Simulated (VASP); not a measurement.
# KCl (Sylvite) (Fm-3m): heat capacity and expansion from phonons, part 2 of 6

Wanted: volume, bulk modulus and heat capacity of KCl (Sylvite) against temperature. The start is a cell from a database of measured crystal structures.

VASP 6.6.1; PBEsol; plane waves and PAW (K_sv, Cl).

So far. Step 3 (Second relaxation): Little changed from the start: no atom moved by 0.005 Å and no cell edge by 0.1 %.

### Step 4. Static energy at fixed volume, volume scale 1

Each volume needs its static energy, with shape and atoms relaxed at that volume.

INCAR

```
SYSTEM = KCl
PREC = Accurate
ENCUT = 400
EDIFF = 1E-08
NELM = 100
ISMEAR = 0
SIGMA = 0.05
LREAL = .FALSE.
ALGO = Normal
GGA = PS
NBANDS = 14
LORBIT = 11
LWAVE = .FALSE.
LCHARG = .FALSE.
KPAR = 12
IBRION = 2
NSW = 30
ISIF = 4
EDIFFG = -0.002
```

POSCAR

```
KCl
1.0
    0.0000000000      3.1249651745      3.1249651745
    3.1249651745      0.0000000000      3.1249651745
    3.1249651745      3.1249651745      0.0000000000
K Cl
1 1
Direct
    0.0000000000      0.0000000000      0.0000000000
    0.5000000000      0.5000000000      0.5000000000
```

KPOINTS

```
Automatic mesh
0
Gamma
9 9 9
0 0 0
```

PAW data sets: K_sv and Cl (PBE family, release 64).

Launch:

```sh
$ mpirun -np 12 vasp_std
```

Output:

```text
[... set-up lines as in an earlier step ...]
 entering main loop
       N       E                     dE             d eps       ncg     rms          rms(c)
[... 12 cycles as in an earlier step ...]
DAV:  13    -0.702393145207E+01    0.76898E-07   -0.74518E-07  1202   0.585E-03    0.147E-03
DAV:  14    -0.702393150182E+01   -0.49749E-07   -0.49298E-08  1190   0.160E-03    0.713E-04
DAV:  15    -0.702393153897E+01   -0.37151E-07   -0.10909E-08  1034   0.604E-04    0.689E-05
DAV:  16    -0.702393154445E+01   -0.54831E-08   -0.11420E-09   628   0.230E-04
   1 F= -.70239315E+01 E0= -.70239315E+01  d E =-.702393E+01
 curvature:   0.00 expect dE= 0.000E+00 dE for cont linesearch  0.000E+00
 trial: gam= 0.00000 g(F)=  0.000E+00 g(S)=  0.118E-33 ort = 0.000E+00 (trialstep = 0.100E+01)
 search vector abs. value=  0.100E-09
 reached required accuracy - stopping structural energy minimisation
```

The job ended after 3.6 s (12 MPI ranks of Intel Xeon 6975P-C (Granite Rapids), shared host; peak memory 2.1 GiB).

Parts of OUTCAR (step 4):

```text
The static configuration has the point symmetry O_h .

 Found     35 irreducible k-points:

   NELECT =      16.0000    total number of electrons

 E-fermi :  -1.5124

 k-point     1 :       0.0000    0.0000    0.0000
  band No.  band energies     occupation
    ...
      4     -12.3450      2.00000
      5     -12.3450      2.00000
      6      -1.8228      2.00000
      7      -1.8228      2.00000
      8      -1.8228      2.00000
      9       3.2646      0.00000
     10       6.4781      0.00000
     11       6.4781      0.00000
     12       6.4781      0.00000
     13       7.3770      0.00000
    ...

 k-point     2 :       0.1111    0.0000    0.0000
  band No.  band energies     occupation
    ...
      4     -12.3462      2.00000
      5     -12.3132      2.00000
      6      -1.9881      2.00000
      7      -1.8669      2.00000
      8      -1.8669      2.00000
      9       3.5751      0.00000
     10       6.3712      0.00000
     11       6.6379      0.00000
     12       6.6379      0.00000
     13       7.5531      0.00000
    ...

  Total        0.0007771      0.0007771      0.0007771      0.0000000      0.0000000      0.0000000
  in kB        0.0204008      0.0204008      0.0204008      0.0000000      0.0000000      0.0000000
  external PRESSURE =       0.0204008 kB  Pullay stress =       0.0000000 kB

 POSITION                                       TOTAL-FORCE (eV/Angst)
 -----------------------------------------------------------------------------------
      0.00000      0.00000      0.00000         0.000000      0.000000      0.000000
      3.12497      3.12497      3.12497         0.000000      0.000000      0.000000
 -----------------------------------------------------------------------------------
    total drift:                                0.000000      0.000000      0.000000

  FREE ENERGIE OF THE ION-ELECTRON SYSTEM (eV)
  ---------------------------------------------------
  free  energy   TOTEN  =        -7.0239315445 eV

  energy  without entropy=       -7.0239315445  energy(sigma->0) =       -7.02393154

[... 10 parts as in an earlier step ...]

[... 5 further parts left out ...]
```

CONTCAR:

```
KCl
   1.00000000000000
     0.0000000000000000    3.1249651745000002    3.1249651745000002
     3.1249651745000002    0.0000000000000000    3.1249651745000002
     3.1249651745000002    3.1249651745000002    0.0000000000000000
  K               Cl
     1     1
Direct
     0.0000000000000000    0.0000000000000000    0.0000000000000000
     0.5000000000000000    0.5000000000000000    0.5000000000000000
```

Little changed from the start: no atom moved by 0.005 Å and no cell edge by 0.1 %.

This step gave:

- SCF cycles: 16
- pressure: 0.002040 GPa
- gap on the k-mesh: 5.087 eV
- least direct gap on the k-mesh: 5.087 eV

### Step 5. Force constants in the supercell, volume scale 1

System of this step: KCl (Sylvite). The cell holds 54 atoms: 27 K and 27 Cl. Cell: a = 13.258 Å, b = 13.258 Å, c = 13.258 Å, α = 60.0°, β = 60.0°, γ = 60.0°. It derives from KCl (Sylvite), repeated 3×3×3.

Small displacements in a supercell give the force constants. They are interpolated to a mesh of wave vectors without the zone centre, which gives the lowest and highest frequency on that mesh and the vibrational free energy at this volume. The dipole term, which lifts longitudinal modes in polar crystals, is left out.

INCAR

```
SYSTEM = KCl
PREC = Accurate
ENCUT = 400
EDIFF = 1E-07
NELM = 100
ISMEAR = 0
SIGMA = 0.05
LREAL = .FALSE.
ALGO = Normal
GGA = PS
NBANDS = 264
LWAVE = .FALSE.
LCHARG = .FALSE.
KPAR = 4
IBRION = 6
NSW = 1
NFREE = 2
POTIM = 0.015
ISIF = 0
ADDGRID = .TRUE.
```

POSCAR

```
KCl
1.0
    0.0000000000      9.3748955235      9.3748955235
    9.3748955235      0.0000000000      9.3748955235
    9.3748955235      9.3748955235      0.0000000000
K Cl
27 27
Direct
    0.0000000000      0.0000000000      0.0000000000
    0.0000000000      0.0000000000      0.3333333333
    0.0000000000      0.0000000000      0.6666666667
    0.0000000000      0.3333333333      0.0000000000
    0.0000000000      0.3333333333      0.3333333333
    0.0000000000      0.3333333333      0.6666666667
    0.0000000000      0.6666666667      0.0000000000
    0.0000000000      0.6666666667      0.3333333333
    0.0000000000      0.6666666667      0.6666666667
    0.3333333333      0.0000000000      0.0000000000
    0.3333333333      0.0000000000      0.3333333333
    0.3333333333      0.0000000000      0.6666666667
    0.3333333333      0.3333333333      0.0000000000
    0.3333333333      0.3333333333      0.3333333333
    0.3333333333      0.3333333333      0.6666666667
    0.3333333333      0.6666666667      0.0000000000
    0.3333333333      0.6666666667      0.3333333333
    0.3333333333      0.6666666667      0.6666666667
    0.6666666667      0.0000000000      0.0000000000
    0.6666666667      0.0000000000      0.3333333333
    0.6666666667      0.0000000000      0.6666666667
    0.6666666667      0.3333333333      0.0000000000
    0.6666666667      0.3333333333      0.3333333333
    0.6666666667      0.3333333333      0.6666666667
    0.6666666667      0.6666666667      0.0000000000
    0.6666666667      0.6666666667      0.3333333333
    0.6666666667      0.6666666667      0.6666666667
    0.1666666667      0.1666666667      0.1666666667
    0.1666666667      0.1666666667      0.5000000000
    0.1666666667      0.1666666667      0.8333333333
    0.1666666667      0.5000000000      0.1666666667
    0.1666666667      0.5000000000      0.5000000000
    0.1666666667      0.5000000000      0.8333333333
    0.1666666667      0.8333333333      0.1666666667
    0.1666666667      0.8333333333      0.5000000000
    0.1666666667      0.8333333333      0.8333333333
    0.5000000000      0.1666666667      0.1666666667
    0.5000000000      0.1666666667      0.5000000000
    0.5000000000      0.1666666667      0.8333333333
    0.5000000000      0.5000000000      0.1666666667
    0.5000000000      0.5000000000      0.5000000000
    0.5000000000      0.5000000000      0.8333333333
    0.5000000000      0.8333333333      0.1666666667
    0.5000000000      0.8333333333      0.5000000000
    0.5000000000      0.8333333333      0.8333333333
    0.8333333333      0.1666666667      0.1666666667
    0.8333333333      0.1666666667      0.5000000000
    0.8333333333      0.1666666667      0.8333333333
    0.8333333333      0.5000000000      0.1666666667
    0.8333333333      0.5000000000      0.5000000000
    0.8333333333      0.5000000000      0.8333333333
    0.8333333333      0.8333333333      0.1666666667
    0.8333333333      0.8333333333      0.5000000000
    0.8333333333      0.8333333333      0.8333333333
```

KPOINTS

```
Automatic mesh
0
Gamma
2 2 2
0 0 0
```

Launch:

```sh
$ mpirun -np 12 vasp_std
```

Output:

```text
[banner, memory and clock lines left out]
running   12 mpi-ranks, on    1 nodes
 distrk:  each k-point on    3 cores,    4 groups
 distr:  one band on    1 cores,    3 groups

 POSCAR found type information on POSCAR K Cl
 POSCAR found :  2 types and      54 ions
 [... a notice as in an earlier step ...]

|                                                                             |
|               ----> ADVICE to this user running VASP <----                  |
|                                                                             |
|     You have a (more or less) 'large supercell' and for larger cells it     |
|     might be more efficient to use real-space projection operators.         |
|     Therefore, try LREAL= Auto in the INCAR file.                           |
|     Mind: For very accurate calculation, you might also keep the            |
|     reciprocal projection scheme (i.e. LREAL=.FALSE.).                      |
|                                                                             |

 [... a notice as in an earlier step ...]

 LDA part: xc-table for (Slater+PW92), standard interpolation
 POSCAR, INCAR and KPOINTS ok, starting setup
 FFT: planning ... GRIDC
 FFT: planning ... GRID_SOFT
 FFT: planning ... GRID
 WAVECAR not read
 entering main loop
       N       E                     dE             d eps       ncg     rms          rms(c)
DAV:   1     0.326417801909E+04    0.32642E+04   -0.17136E+05  1584   0.119E+03
DAV:   2     0.122852763585E+03   -0.31413E+04   -0.30576E+04  1989   0.349E+02
DAV:   3    -0.184101556208E+03   -0.30695E+03   -0.30587E+03  2025   0.970E+01
DAV:   4    -0.195291868666E+03   -0.11190E+02   -0.11164E+02  2250   0.204E+01
DAV:   5    -0.196249880583E+03   -0.95801E+00   -0.95778E+00  2646   0.389E+00    0.173E+01
DAV:   6    -0.189655308628E+03    0.65946E+01   -0.14563E+01  1851   0.491E+00    0.140E+01
DAV:   7    -0.189317938276E+03    0.33737E+00   -0.41120E+00  2067   0.263E+00    0.871E+00
DAV:   8    -0.189632252574E+03   -0.31431E+00   -0.81369E-01  1884   0.160E+00    0.174E+00
DAV:   9    -0.189623979477E+03    0.82731E-02   -0.12502E-01  2133   0.481E-01    0.475E-01
DAV:  10    -0.189649247649E+03   -0.25268E-01   -0.34723E-02  1839   0.303E-01    0.926E-02
DAV:  11    -0.189649913617E+03   -0.66597E-03   -0.26127E-03  2547   0.641E-02    0.366E-02
DAV:  12    -0.189650065367E+03   -0.15175E-03   -0.37196E-04  2052   0.328E-02    0.170E-02
DAV:  13    -0.189650071510E+03   -0.61433E-05   -0.24444E-05  2349   0.779E-03    0.124E-02
DAV:  14    -0.189650069145E+03    0.23647E-05   -0.38971E-06  2151   0.466E-03    0.103E-03
DAV:  15    -0.189650069450E+03   -0.30493E-06   -0.51773E-07  1593   0.110E-03    0.768E-04
DAV:  16    -0.189650069534E+03   -0.83961E-07   -0.35693E-08  1170   0.407E-04
   1 F= -.18965007E+03 E0= -.18965007E+03  d E =-.140410E-11
 Found     2 degrees of freedom:
 Finite differences POTIM= 0.01500 DOF=   2
 bond charge predicted
       N       E                     dE             d eps       ncg     rms          rms(c)
DAV:   1    -0.189648770873E+03    0.12986E-02   -0.55915E-01  2193   0.101E+00    0.127E-01
DAV:   2    -0.189649800007E+03   -0.10291E-02   -0.11807E-02  2253   0.163E-01    0.480E-02
DAV:   3    -0.189649854209E+03   -0.54202E-04   -0.78081E-04  3189   0.245E-02    0.294E-02
DAV:   4    -0.189649851811E+03    0.23974E-05   -0.12202E-05  2595   0.640E-03    0.177E-02
DAV:   5    -0.189649850745E+03    0.10665E-05   -0.67485E-06  2604   0.660E-03    0.556E-03
DAV:   6    -0.189649850860E+03   -0.11528E-06   -0.30618E-06  3054   0.368E-03    0.314E-03
DAV:   7    -0.189649850759E+03    0.10155E-06   -0.79403E-07  2793   0.233E-03    0.180E-03
DAV:   8    -0.189649850764E+03   -0.53224E-08   -0.16854E-07  1947   0.842E-04
   2 F= -.18964985E+03 E0= -.18964985E+03  d E =-.122553E-11
[...]
3 F= -.18964985E+03 E0= -.18964985E+03  d E =-.121633E-11
[...]
4 F= -.18964986E+03 E0= -.18964986E+03  d E =-.122822E-11
 Finite differences progress:
  Degree of freedom:   2/  2
  Displacement:        1/  2
  Total:               3/  4
 bond charge predicted
       N       E                     dE             d eps       ncg     rms          rms(c)
DAV:   1    -0.189645178193E+03    0.46799E-02   -0.16698E+00  2193   0.123E+00    0.434E-01
DAV:   2    -0.189650196188E+03   -0.50180E-02   -0.53642E-02  2379   0.284E-01    0.199E-01
DAV:   3    -0.189650034693E+03    0.16150E-03   -0.10854E-03  3009   0.420E-02    0.129E-01
DAV:   4    -0.189649898323E+03    0.13637E-03   -0.20685E-03  2703   0.767E-02    0.615E-02
DAV:   5    -0.189649881206E+03    0.17118E-04   -0.34066E-04  2388   0.280E-02    0.286E-02
DAV:   6    -0.189649867436E+03    0.13770E-04   -0.27614E-05  2685   0.723E-03    0.175E-02
DAV:   7    -0.189649858192E+03    0.92436E-05   -0.44018E-05  2397   0.975E-03    0.102E-02
DAV:   8    -0.189649858229E+03   -0.37206E-07   -0.91869E-06  2631   0.832E-03    0.140E-02
DAV:   9    -0.189649858206E+03    0.23661E-07   -0.36251E-06  2640   0.372E-03    0.883E-03
DAV:  10    -0.189649858062E+03    0.14354E-06   -0.34723E-07  2208   0.119E-03    0.735E-03
DAV:  11    -0.189649857900E+03    0.16214E-06   -0.11576E-06  2064   0.195E-03    0.335E-03
DAV:  12    -0.189649857840E+03    0.59619E-07   -0.22134E-07  1965   0.198E-03
   5 F= -.18964986E+03 E0= -.18964986E+03  d E =-.139700E-11
 Finite differences progress:
  Degree of freedom:   2/  2
  Displacement:        2/  2
  Total:               4/  4
```

It took 22 min on 12 MPI ranks; peak memory 19 GiB.

(Part 2 of 6 ends here.)

[Lines on the potential files, build, host, timing and source positions are cut from VASP's logs without a mark.]

[Logs are printed without paths, hosts, clocks, repeated set-up lines and the standing remarks that a program may print on its own settings, such as how far it seeks lower states.]

[Hosts, paths, dates, database ids (printed as entryN), source tags and the programs' standing remarks are cut or masked in the printed files.]

[In band tables of VASP the shares of atoms and orbitals are scaled to a sum of 1 inside the atoms' spheres.]
